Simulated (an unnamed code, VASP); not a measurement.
# Te (Tellurium): VASP beside the unnamed code

Aim: how closely do two programs agree when they are given the same cell, functional and k mesh? Of the first pair: The structure shown is the end of the unnamed-code relaxation below.

Program: the unnamed code. Level of theory: plane waves, with VASP 6.6.1 beside it; PBEsol. Results are calculated unless marked as measured.

**1. The structure**

The structure is trigonal, space group P3_121 (No. 152). The conventional cell has a = 4.362 Å, b = 4.362 Å, c = 5.840 Å, α = 90.00°, β = 90.00°, γ = 120.00°. Nearest to Te lie 2 Te at 2.90 Å.

**2. The unnamed code: relaxation, PBEsol**

The unnamed code runs on its PAW soft_1 files.

This run makes the geometry at which the two programs are then compared.

The input, input.yaml:

```yaml
crystal:
  lattice:
    - [4.3386415693, 0.0, 0.0]
    - [-2.1693207846, 3.757373817, 0.0]
    - [0.0, 0.0, 5.8397843496]
  atoms:
    - { symbol: Te, position: [0.284299409, -1.76e-08, 0.3333333401] }
    - { symbol: Te, position: [-1.76e-08, 0.284299409, 0.6666666599] }
    - { symbol: Te, position: [0.7157006087, 0.7157006087, 0.0] }
kpoints:
  mp_grid: { grid: [12, 12, 8] }
hamiltonian:
  xc: pbesol
  pseudopotentials: { kind: paw, paw: { folder: soft_1 }, xc_functional: pbe }
scf:
  occupations: { method: methfessel_paxton, width: 0.2 }
output:
  forces: true
  stress: true
  eigenvalues: true
relax:
  adjacent_minimum: "off"
  f_tol: 0.001
  max_steps: 60
  cell: { stress_tol: 0.01, fix: [c, angles] }
```

Started as:

```bash
$ dft run input.yaml --threads 4 --pin off --max-ram 10240MiB --backend cpu --events-out ev --progress --plain --runs-dir out
```

Numbers of over 12 decimals in the logs are rounded to 6 here.

The log of the run:

```text
Warning: crystal.symmetry: narrowed to the stabiliser of the fixed cell quantities (relax.cell.fix) — unitary ops 6 → 2. The narrowing is safe, since a smaller group never makes results wrong: the run goes on under it, on as many k-points as the starting group would need, or more. Excluded: 4 operations that would move a fixed cell quantity at a test strain (relax.cell.fix fixes c, alpha, beta, gamma). The cell can leave their symmetry as it relaxes.
Engine: dft, x86_64-unknown-linux-gnu
Pseudopotentials: kind: paw
Pseudopotential: Te, paw, valence charge 16, recommended cutoff 420 eV (normal), soft_1/Te.paw
Functional definition: PBEsol
  exchange = pbesol_x
  correlation = pbesol_c
Crystal: 3 atoms, lattice volume = 95.200 Å³
Basis set: ecut = 420 eV, 1873 PW (Γ), exchange–correlation on 60×60×80 points (8 copies of the dense FFT grid, shifted against one another)
Bands: 29, of which v1, the nominal top of the filled ones, is band 24 counted from 1 (23 counted from 0)
Symmetry: 2 space group operations
k-points: 320 of 1152 (time reversal used)
Non-local potential: Te, projectors of the file, l = 0: 2, l = 1: 2, l = 2: 2, l = 3: 1
PAW form: soft (Blöchl's): semilocal exchange-correlation on the pseudo side does not see the compensation charge
PAW frozen core: Te, regenerated for the run's functional, and the local potential with it (the file was generated under x = pbe(κ = 0.804, μ = 0.219515), c = pbe(β = 0.066725))
PAW one-centre angular grid: Te, 590 points (default); XC on 64 Gauss nodes
Initial density: superposition of atomic densities (chi_scale 0.1, normalization cell)
Initial wavefunctions: pseudopotential atomic-orbital guess
Functional: x = pbesol(κ = 0.804, μ = 0.123457), c = pbesol(β = 0.046)
SCF iter   1: F=—  HF=-20704.819348 eV  |F-HF|=—  |Δ(HF+E_count)|=         —  Δρ=1.44e-2  dr2=1.42e-1  ethr=3.10e-3  ⟨swp⟩=8.7  Hψ=45982  notcnv=0
preconditioner: auto → Resta (q_TF=auto, 2.434 Å⁻¹)  ε∞=4.4  [insulator: Δε(μ)=0.162 eV  Ē_g=8.757 eV  σ=0.200 eV  W_gap=0.58  n_scr=22 (ndim 8)  ℏωp=16.1 eV  f_vac=0.003  D(μ)=0.06/eV (n_scr^D=0)  ε∞_Penn≈4.4]
SCF iter   2: F=—  HF=-20704.800586 eV  |F-HF|=—  |Δ(HF+E_count)|=   1.88e-2  S|Δr|=    0.00e0  Δρ=8.35e-3  dr2=4.70e-2  ethr=2.96e-4  ⟨swp⟩=1.0  Hψ=11849  notcnv=0  defer=2
preconditioner: auto → Kerker (q_TF=auto, 2.434 Å⁻¹)  [metal: Δε(μ)=0.129 eV  Ē_g=8.757 eV  σ=0.200 eV  W_gap=0.48  n_scr=22 (ndim 8)  ℏωp=16.1 eV  f_vac=0.005  D(μ)=0.06/eV (n_scr^D=0)]
SCF iter   3: F=—  HF=-20704.793567 eV  |F-HF|=—  |Δ(HF+E_count)|=   7.02e-3  S|Δr|=    0.00e0  Δρ=8.14e-4  dr2=7.28e-4  ethr=9.80e-5  ⟨swp⟩=2.1  Hψ=14011  notcnv=0  defer=2
SCF iter   4: F=—  HF=-20704.793629 eV  |F-HF|=—  |Δ(HF+E_count)|=   6.17e-5  S|Δr|=    0.00e0  Δρ=2.79e-4  dr2=8.53e-5  ethr=1.52e-6  ⟨swp⟩=2.0  Hψ=16895  notcnv=0  defer=2
SCF iter   5: F=—  HF=-20704.793648 eV  |F-HF|=—  |Δ(HF+E_count)|=   1.89e-5  S|Δr|=    0.00e0  Δρ=1.24e-4  dr2=2.38e-5  ethr=1.78e-7  ⟨swp⟩=2.1  Hψ=16679  notcnv=0  defer=2
SCF iter   6: F=—  HF=-20704.793651 eV  |F-HF|=—  |Δ(HF+E_count)|=   3.18e-6  S|Δr|=    0.00e0  Δρ=4.26e-5  dr2=2.70e-6  ethr=4.95e-8  ⟨swp⟩=3.0  Hψ=18216  notcnv=0  defer=2
SCF iter   7: F=—  HF=-20704.793652 eV  |F-HF|=—  |Δ(HF+E_count)|=   1.24e-6  S|Δr|=    0.00e0  Δρ=1.12e-5  dr2=1.20e-7  ethr=5.63e-9  ⟨swp⟩=2.0  Hψ=12139  notcnv=0  defer=2
SCF iter   8: F=-20704.793653 eV  HF=-20704.793653 eV  |F-HF|=6.73e-10  |Δ(HF+E_count)|=   6.76e-8  S|Δr|=    0.00e0  Δρ=3.28e-6  dr2=7.75e-9  ethr=2.08e-10  ⟨swp⟩=8.8  Hψ=49025  notcnv=0
SCF 1 converged in 8 iterations: F = -20704.793653 eV  dr2 = 7.75e-9
  greatest PAW one-centre occupation: 0.998 electrons in one spin orbital (limit 2), on the Te atom at site 1 (counted from 0), in its partial waves of l = 2
relax step   1: F+E_penalty+E_count = -20704.79365250 eV  Δ(F+E_penalty+E_count) = +0.000e0 eV  max|allowed force component| = 4.419e-2 eV/Å  Δτ_max = 0.0000 Å  P = +0.887 GPa  Ω = 95.200 Å³  fix = [c, alpha, beta, gamma]  reactions: c +1.599 GPa; alpha -0.000, beta +0.000, gamma +0.000 GPa/rad  (8 SCF iters, dr2 threshold 1.00e-7 eV, accepted)
[...]
relax step   4: F+E_penalty+E_count = -20704.79517600 eV  Δ(F+E_penalty+E_count) = -1.692e-6 eV  max|allowed force component| = 1.245e-3 eV/Å  Δτ_max = 0.0017 Å  P = +0.329 GPa  Ω = 96.219 Å³  energy of the carried Pulay correction = -2.107e-4 eV  fix = [c, alpha, beta, gamma]  reactions: c +0.996 GPa; alpha +0.000, beta -0.000, gamma -0.000 GPa/rad  (4 SCF iters, dr2 threshold 2.20e-9 eV, accepted)
[...]
relax step   5: F+E_penalty+E_count = -20704.79517607 eV  Δ(F+E_penalty+E_count) = -6.461e-8 eV  max|allowed force component| = 2.961e-5 eV/Å  Δτ_max = 0.0003 Å  P = +0.334 GPa  Ω = 96.221 Å³  energy of the carried Pulay correction = -2.111e-4 eV  fix = [c, alpha, beta, gamma]  reactions: c +1.001 GPa; alpha +0.000, beta -0.000, gamma -0.000 GPa/rad  (4 SCF iters, dr2 threshold 9.68e-11 eV, accepted)
[...]
relax step   6: F+E_penalty+E_count = -20704.79539307 eV  Δ(F+E_penalty+E_count) = -2.170e-4 eV  max|allowed force component| = 7.103e-5 eV/Å  Δτ_max = 0.0000 Å  P = +0.333 GPa  Ω = 96.221 Å³  fix = [c, alpha, beta, gamma]  reactions: c +1.000 GPa; alpha +0.000, beta -0.000, gamma -0.000 GPa/rad  stress off target by 3.41e-4 GPa on what of the cell is left free  SCF on the basis re-selected at this cell (its energy is not comparable with the rows above)  (6 SCF iters)
basis re-selected at this cell: Δ(F+E_penalty+E_count) = -2.170e-4 eV, ΔP = -0.001 GPa vs the last step (what re-selecting the basis moved, of the pressure what is left beyond the Pulay correction that the steps carried, after the strain that the cell walked since its last selection, with what the two solves' SCF thresholds leave and, on support functions, any second-order correction that the steps lacked; it is no m [...]
SCF converged after 6 iterations
Stability not checked: this state was not tested for a lower state beside it, because cold or Methfessel-Paxton smearing, or corrected tetrahedra, fill the levels in a way that the test cannot read (fill_not_monotonic; see scf.lower_state_search)
Free energy (F): -20704.795393 eV
Harris-Foulkes:  -20704.795393 eV  (|F-HF|=7.28e-12)
Internal energy: -20704.799279 eV  (E = F + TS)
E sigma→0 (E₀):  -20704.796364 eV
Entropy (-TS):   0.003886 eV (1.295 meV/atom)
Fermi energy:    9.656310 eV
Step filling:    the computed levels leave a gap of 0.1087 eV = 0.5 smearing widths at the electron count; against every level under it full and every level over it empty, smearing changes F+E_penalty+E_count by +0.988 meV and its σ→0 estimate by +0.017 meV
--- Per-component energies (eV) ---
  E_band       = -766.384231
  E_kinetic    = 517.019552
  E_local      = -4739.710134  (includes V_loc(G=0)·N_el)
  E_nonlocal   = 200.777605
  E_hartree    = 2369.594319
  E_xc         = -366.100131
  E_vxc        = -307.384405  (∫ρ·V_xc dr)
  E_paw        = -13773.577361  (= ΣΔE_a)
  E_vpaw       = -1176.275710  (= ΣTr[D̂ρ^β])
  E_aug_tail   = 0.000253  (compensation charges beyond the density's cutoff)
  E_ewald      = -4913.927815
  E_core_change = 1.124434  (= ΣΔE_core)
  E_smearing   = 0.003886  (= −TS)
  E_closure    = -0.000000  (closes the sum)
  Σ components = -20704.795393   (vs F -20704.795393, Δ=0.00e0)
--- Forces (eV/Å), atoms counted from 1 ---
  atom   1  Te    -0.00007103     0.00000001     0.00000007
  atom   2  Te     0.00003553    -0.00006151    -0.00000007
  atom   3  Te     0.00003551     0.00006150     0.00000000
  max |Σ_I F_I| component: 2.10e-10 eV/Å
--- Stress (GPa, compression-positive) ---
       -0.000341       0.000000       0.000000
        0.000000      -0.000341      -0.000000
        0.000000      -0.000000       1.000001
  P = ⅓ Tr σ = 0.3331 GPa (3.331 kbar)
--- Band table (eV; the first three rows and the last of 320) ---
  k-point 0: bands = [... 20 lower, 6.8394, 7.6612, 7.6612, 8.2961, 10.5538, 10.5538, 11.0836, 14.4138, ... 1 higher]
  k-point 1: bands = [... 20 lower, 6.9395, 7.7214, 7.8109, 8.3219, 10.3916, 10.4339, 10.9033, 13.9917, ... 1 higher]
  k-point 2: bands = [... 20 lower, 6.9060, 7.8994, 8.1012, 8.3974, 10.0540, 10.1406, 10.4803, 13.6100, ... 1 higher]
  k-point 319: bands = [... 20 lower, 5.8306, 6.7184, 7.0116, 9.3701, 10.0857, 11.6543, 12.1887, 13.8561, ... 1 higher]
--- Relaxed structure (5 steps of the walk, 5 accepted, 1 SCFs on fresh bases) ---
  F+E_penalty+E_count = -20704.79539307 eV   max|allowed force component| = 7.103e-5 eV/Å   (the final SCF, on the basis selected at the relaxed cell)
  cell:  # Å, volume = 96.2215 Å³
    - [4.361865, -2.9022062887971723e-11, 0]
    - [-2.180933, 3.777486, 0]
    - [0, 0, 5.8397843496]
  atoms:
    - { symbol: Te, position: [0.284488, -5.284097847032616e-10, 0.333333] }
    - { symbol: Te, position: [-5.284097881474992e-10, 0.284488, 0.666667] }
    - { symbol: Te, position: [0.715512, 0.715512, 0] }
```

Run time: 3.7 min. Hardware: 4 threads of Intel Xeon at 2.50GHz (Skylake/Cascade Lake), shared host; peak memory 0.95 GiB.

**3. VASP: single point, PBEsol, cell relaxed in part, pair 1**

The same cell, functional, mesh and smearing now go to VASP, with its own data sets.

Lines of VASP's logs that name or quote its potential files are left out.

The input, INCAR:

```
SYSTEM = Te
PREC = Accurate
ENCUT = 500
EDIFF = 1E-06
NELM = 120
ISMEAR = 1
SIGMA = 0.2
LREAL = .FALSE.
ALGO = Normal
GGA = PS
NBANDS = 15
LORBIT = 11
LWAVE = .FALSE.
LCHARG = .FALSE.
ISIF = 2
LASPH = .TRUE.
GGA_COMPAT = .FALSE.
EFERMI = MIDGAP
KPAR = 2
```

The input, POSCAR:

```
Te
1.0
    4.3618654640      0.0000000000      0.0000000000
   -2.1809327320      3.7774862997      0.0000000000
    0.0000000000      0.0000000000      5.8397843496
Te
3
Direct
    0.2844877694      0.9999999995      0.3333333317
    0.9999999995      0.2844877694      0.6666666683
    0.7155122311      0.7155122311      0.0000000000
```

The input, KPOINTS:

```
Automatic mesh
0
Gamma
12 12 8
0 0 0
```

Potentials, in the order of the species: Te (PBE family, release 64).

Started as:

```bash
$ mpirun -np 2 vasp_std
```

The log of the run:

```text
[banner, memory and clock lines left out]
running    2 mpi-ranks, on    1 nodes
 distrk:  each k-point on    1 cores,    2 groups
 distr:  one band on    1 cores,    1 groups

 POSCAR found type information on POSCAR Te
 POSCAR found :  1 types and       3 ions
|                                                                             |
|               ----> ADVICE to this user running VASP <----                  |
|                                                                             |
|     You enforced a specific xc type in the INCAR file but a different       |
|     [... a line on the potential file left out ...]
|     I HOPE YOU KNOW WHAT YOU ARE DOING!                                     |
|                                                                             |

 LDA part: xc-table for (Slater+PW92), standard interpolation
 POSCAR, INCAR and KPOINTS ok, starting setup
 FFT: planning ... GRIDC
 FFT: planning ... GRID_SOFT
 FFT: planning ... GRID
 WAVECAR not read
 entering main loop
       N       E                     dE             d eps       ncg     rms          rms(c)
DAV:   1     0.709574581085E+02    0.70957E+02   -0.64176E+03  3930   0.935E+02
DAV:   2    -0.592202659330E+01   -0.76879E+02   -0.73177E+02  5277   0.140E+02
DAV:   3    -0.105187110083E+02   -0.45967E+01   -0.45701E+01  4616   0.387E+01
DAV:   4    -0.105962054946E+02   -0.77494E-01   -0.77480E-01  5646   0.591E+00
DAV:   5    -0.105974955175E+02   -0.12900E-02   -0.12900E-02  5034   0.676E-01    0.138E+01
DAV:   6    -0.105802031824E+02    0.17292E-01   -0.11968E-02  5008   0.662E-01    0.858E+00
DAV:   7    -0.105742275389E+02    0.59756E-02   -0.24880E-02  4553   0.945E-01    0.244E-01
DAV:   8    -0.105738475747E+02    0.37996E-03   -0.42146E-03  4413   0.372E-01    0.115E-01
DAV:   9    -0.105738613472E+02   -0.13773E-04   -0.11185E-04  5688   0.724E-02    0.804E-02
DAV:  10    -0.105738641763E+02   -0.28291E-05   -0.12541E-05  4847   0.230E-02    0.102E-02
DAV:  11    -0.105738622173E+02    0.19590E-05   -0.50322E-06  4840   0.135E-02    0.398E-03
DAV:  12    -0.105738623239E+02   -0.10659E-06   -0.41544E-07  2714   0.403E-03
   1 F= -.10573862E+02 E0= -.10575167E+02  d E =0.391389E-02
```

From OUTCAR (step 3):

```text
ion  position               nearest neighbor table
   1  0.284  1.000  0.333-   3 2.90   2 2.90   3 3.35   3 3.35   2 3.35   2 3.35
   2  1.000  0.284  0.667-   3 2.90   1 2.90   3 3.35   3 3.35   1 3.35   1 3.35
   3  0.716  0.716  0.000-   2 2.90   1 2.90   2 3.35   1 3.35   1 3.35   2 3.35

  LATTYP: Found a hexagonal cell.
 ALAT       =     4.3618654640
 C/A-ratio  =     1.3388272513

 Subroutine GETGRP returns: Found  6 space group operations
 (whereof  2 operations were pure point group operations)

The static configuration has the point symmetry C_2 .
 The point group associated with its full space group is D_3 .

 Found    131 irreducible k-points:

   k-points           NKPTS =    131   k-points in BZ     NKDIM =    131   number of bands    NBANDS=     15

   dimension x,y,z NGX =    32 NGY =   32 NGZ =   48
   dimension x,y,z NGXF=    64 NGYF=   64 NGZF=   96

   ENCUT  =  500.0 eV  36.75 Ry    6.06 a.u.   7.95  7.95 10.65*2*pi/ulx,y,z

   NELECT =      18.0000    total number of electrons

 k-points in reciprocal lattice and weights: Automatic mesh
   0.00000000  0.00000000  0.00000000       0.001
   0.08333333 -0.00000000  0.00000000       0.005
   0.16666667  0.00000000  0.00000000       0.005
   0.25000000 -0.00000000  0.00000000       0.005
   0.33333333  0.00000000  0.00000000       0.005
   0.41666667 -0.00000000  0.00000000       0.005
   0.50000000 -0.00000000  0.00000000       0.003
   0.08333333  0.08333333  0.00000000       0.005
   0.16666667  0.08333333  0.00000000       0.010
[...]
0.33333333  0.25000000  0.50000000       0.010
   0.33333333  0.33333333  0.50000000       0.002

 average (electrostatic) potential at core
       1 -88.2583       2 -88.2583       3 -88.2583

 E-fermi :   6.6904

 k-point     1 :       0.0000    0.0000    0.0000
  band No.  band energies     occupation
    ...
      5       3.8781      2.00000
      6       3.8781      2.00000
      7       4.6920      2.00000
      8       4.6920      2.00000
      9       5.3322      2.00000
     10       7.5835     -0.00000
     11       7.5835     -0.00000
     12       8.1187     -0.00000
     13      11.4091      0.00000
     14      11.4091      0.00000
    ...

 k-point     2 :       0.0833   -0.0000    0.0000
  band No.  band energies     occupation
    ...
      5       3.4913      2.00000
      6       3.6267      2.00000
      7       4.9803      2.00000
      8       5.1713      2.00000
      9       5.6805      2.00000
     10       7.2968     -0.00016
     11       7.5139     -0.00000
     12       7.9812     -0.00000
     13      11.1877      0.00000
     14      11.3489      0.00000
    ...

 k-point     3 :       0.1667    0.0000    0.0000
  band No.  band energies     occupation
    ...
      5       2.9659      2.00000
      6       3.2556      2.00000
      7       5.3769      2.00000
      8       5.5208      2.00000
      9       5.8920      2.00000
     10       7.2346     -0.00082
     11       7.3641     -0.00002
     12       7.8088     -0.00000
     13      10.5441     -0.00000
     14      11.3768      0.00000
    ...

  Total        0.0290290      0.0290290      0.6609421     -0.0000000      0.0000000      0.0000000
  in kB        0.4833605      0.4833605     11.0053039     -0.0000000      0.0000000      0.0000000
  external PRESSURE =       3.9906750 kB  Pullay stress =       0.0000000 kB

  energy-cutoff  :      500.00
  volume of cell :       96.22
      direct lattice vectors                 reciprocal lattice vectors
     4.361865464  0.000000000  0.000000000     0.229259707  0.132363154  0.000000000
    -2.180932732  3.777486300  0.000000000     0.000000000  0.264726308  0.000000000
     0.000000000  0.000000000  5.839784350     0.000000000  0.000000000  0.171239200

 POSITION                                       TOTAL-FORCE (eV/Angst)
 -----------------------------------------------------------------------------------
     -0.94004      3.77749      1.94659         0.016962     -0.000000      0.000000
      3.74142      1.07465      3.89319        -0.008481      0.014690     -0.000000
      1.56048      2.70284      0.00000        -0.008481     -0.014690     -0.000000
 -----------------------------------------------------------------------------------
    total drift:                                0.000001     -0.000001      0.000000

  FREE ENERGIE OF THE ION-ELECTRON SYSTEM (eV)
  ---------------------------------------------------
  free  energy   TOTEN  =       -10.5738623239 eV

  energy  without entropy=      -10.5777762156  energy(sigma->0) =      -10.57516695

 total charge
# of ion       s       p       d       tot
------------------------------------------
    1        1.439   1.801   0.047   3.288
    2        1.439   1.801   0.047   3.288
    3        1.439   1.801   0.047   3.288
--------------------------------------------------
tot          4.317   5.404   0.142   9.863

[... 3 further parts left out ...]
```

Methfessel-Paxton smearing is not meant for a cell with a gap.

**4. Comparison**

Known differences besides the potentials themselves: the data sets hold 48 valence electrons in the unnamed code (on its PAW soft_1 files) and 18 in VASP; the cutoff is 420 eV in the unnamed code and 500 eV in VASP; the unnamed code makes its cores anew for this functional, VASP keeps those of its PBE data sets; the unnamed code's pressure holds a Pulay correction, VASP's none. Total energies have different zeros and are not compared.

The two programs side by side:

| quantity | unnamed code | VASP | difference |
| --- | --- | --- | --- |
| pressure (GPa) | 0.33 | 0.40 | -0.07 |

The largest component of a force difference here is 17 meV/Å.

**5. The unnamed code: relaxation, PBEsol**

The two programs are compared at the cell with which this relaxation starts, whose forces are those of its first step. The cell compared in this pair holds 95.30 Å³, against 96.22 Å³ for the pair before.

The structure compared here is the start of the unnamed-code relaxation; VASP solves that cell, so the two are compared at the walk's first step.

input.yaml, the sections that differ from step 2:

```yaml
crystal:
  lattice:
    - [4.3858630282, 0.0, 0.0]
    - [-2.1929315141, 3.7982688, 0.0]
    - [0.0, 0.0, 5.7206050772]
  atoms:
    - { symbol: Te, position: [0.284825402, -2.5e-09, 0.3333333353] }
    - { symbol: Te, position: [-2.5e-09, 0.284825402, 0.6666666647] }
    - { symbol: Te, position: [0.7151746004, 0.7151746004, 0.0] }
# kpoints, hamiltonian, scf, output, relax: as in step 2
```

Started as:

```bash
$ dft run input.yaml --threads 4 --pin off --max-ram 10240MiB --backend cpu --events-out ev --progress --plain --runs-dir out
```

The log of the run:

```text
[...]
Crystal: 3 atoms, lattice volume = 95.298 Å³
Basis set: ecut = 420 eV, 1861 PW (Γ), exchange–correlation on 60×60×80 points (8 copies of the dense FFT grid, shifted against one another)
Bands: 29, of which v1, the nominal top of the filled ones, is band 24 counted from 1 (23 counted from 0)
Symmetry: 2 space group operations
k-points: 320 of 1152 (time reversal used)
[...]
--- Relaxed structure (5 steps of the walk, 5 accepted, 1 SCFs on fresh bases) ---
[...]
cell:  # Å, volume = 96.3239 Å³
    - [4.409413, 4.2573373227818696e-19, 0]
    - [-2.204707, 3.818664, 0]
    - [0, 0, 5.7206050772]
  atoms:
    - { symbol: Te, position: [0.285629, -4.687699814489332e-9, 0.333333] }
    - { symbol: Te, position: [-4.687699894923014e-9, 0.285629, 0.666667] }
    - { symbol: Te, position: [0.714371, 0.714371, 0] }
[key lines of the parts left out:]
SCF converged after 6 iterations
Free energy (F): -20704.778094 eV
Fermi energy:    9.620327 eV
P = ⅓ Tr σ = 0.5704 GPa (5.704 kbar)
```

It took 3.4 min on 4 threads of Intel Xeon at 2.50GHz (Skylake/Cascade Lake), shared host; peak memory 0.95 GiB.

(Part 1 of 2 ends here.)

[Lines on the potential files, build, host, timing and source positions are cut from VASP's logs without a mark.]

[Logs are printed without paths, hosts, clocks, repeated set-up lines and the standing remarks that a program may print on its own settings, such as how far it seeks lower states.]

[Hosts, paths, dates, database ids (printed as entryN), source tags and the programs' standing remarks are cut or masked in the printed files.]

[VASP runs that did not converge can be left out without a line of their own.]
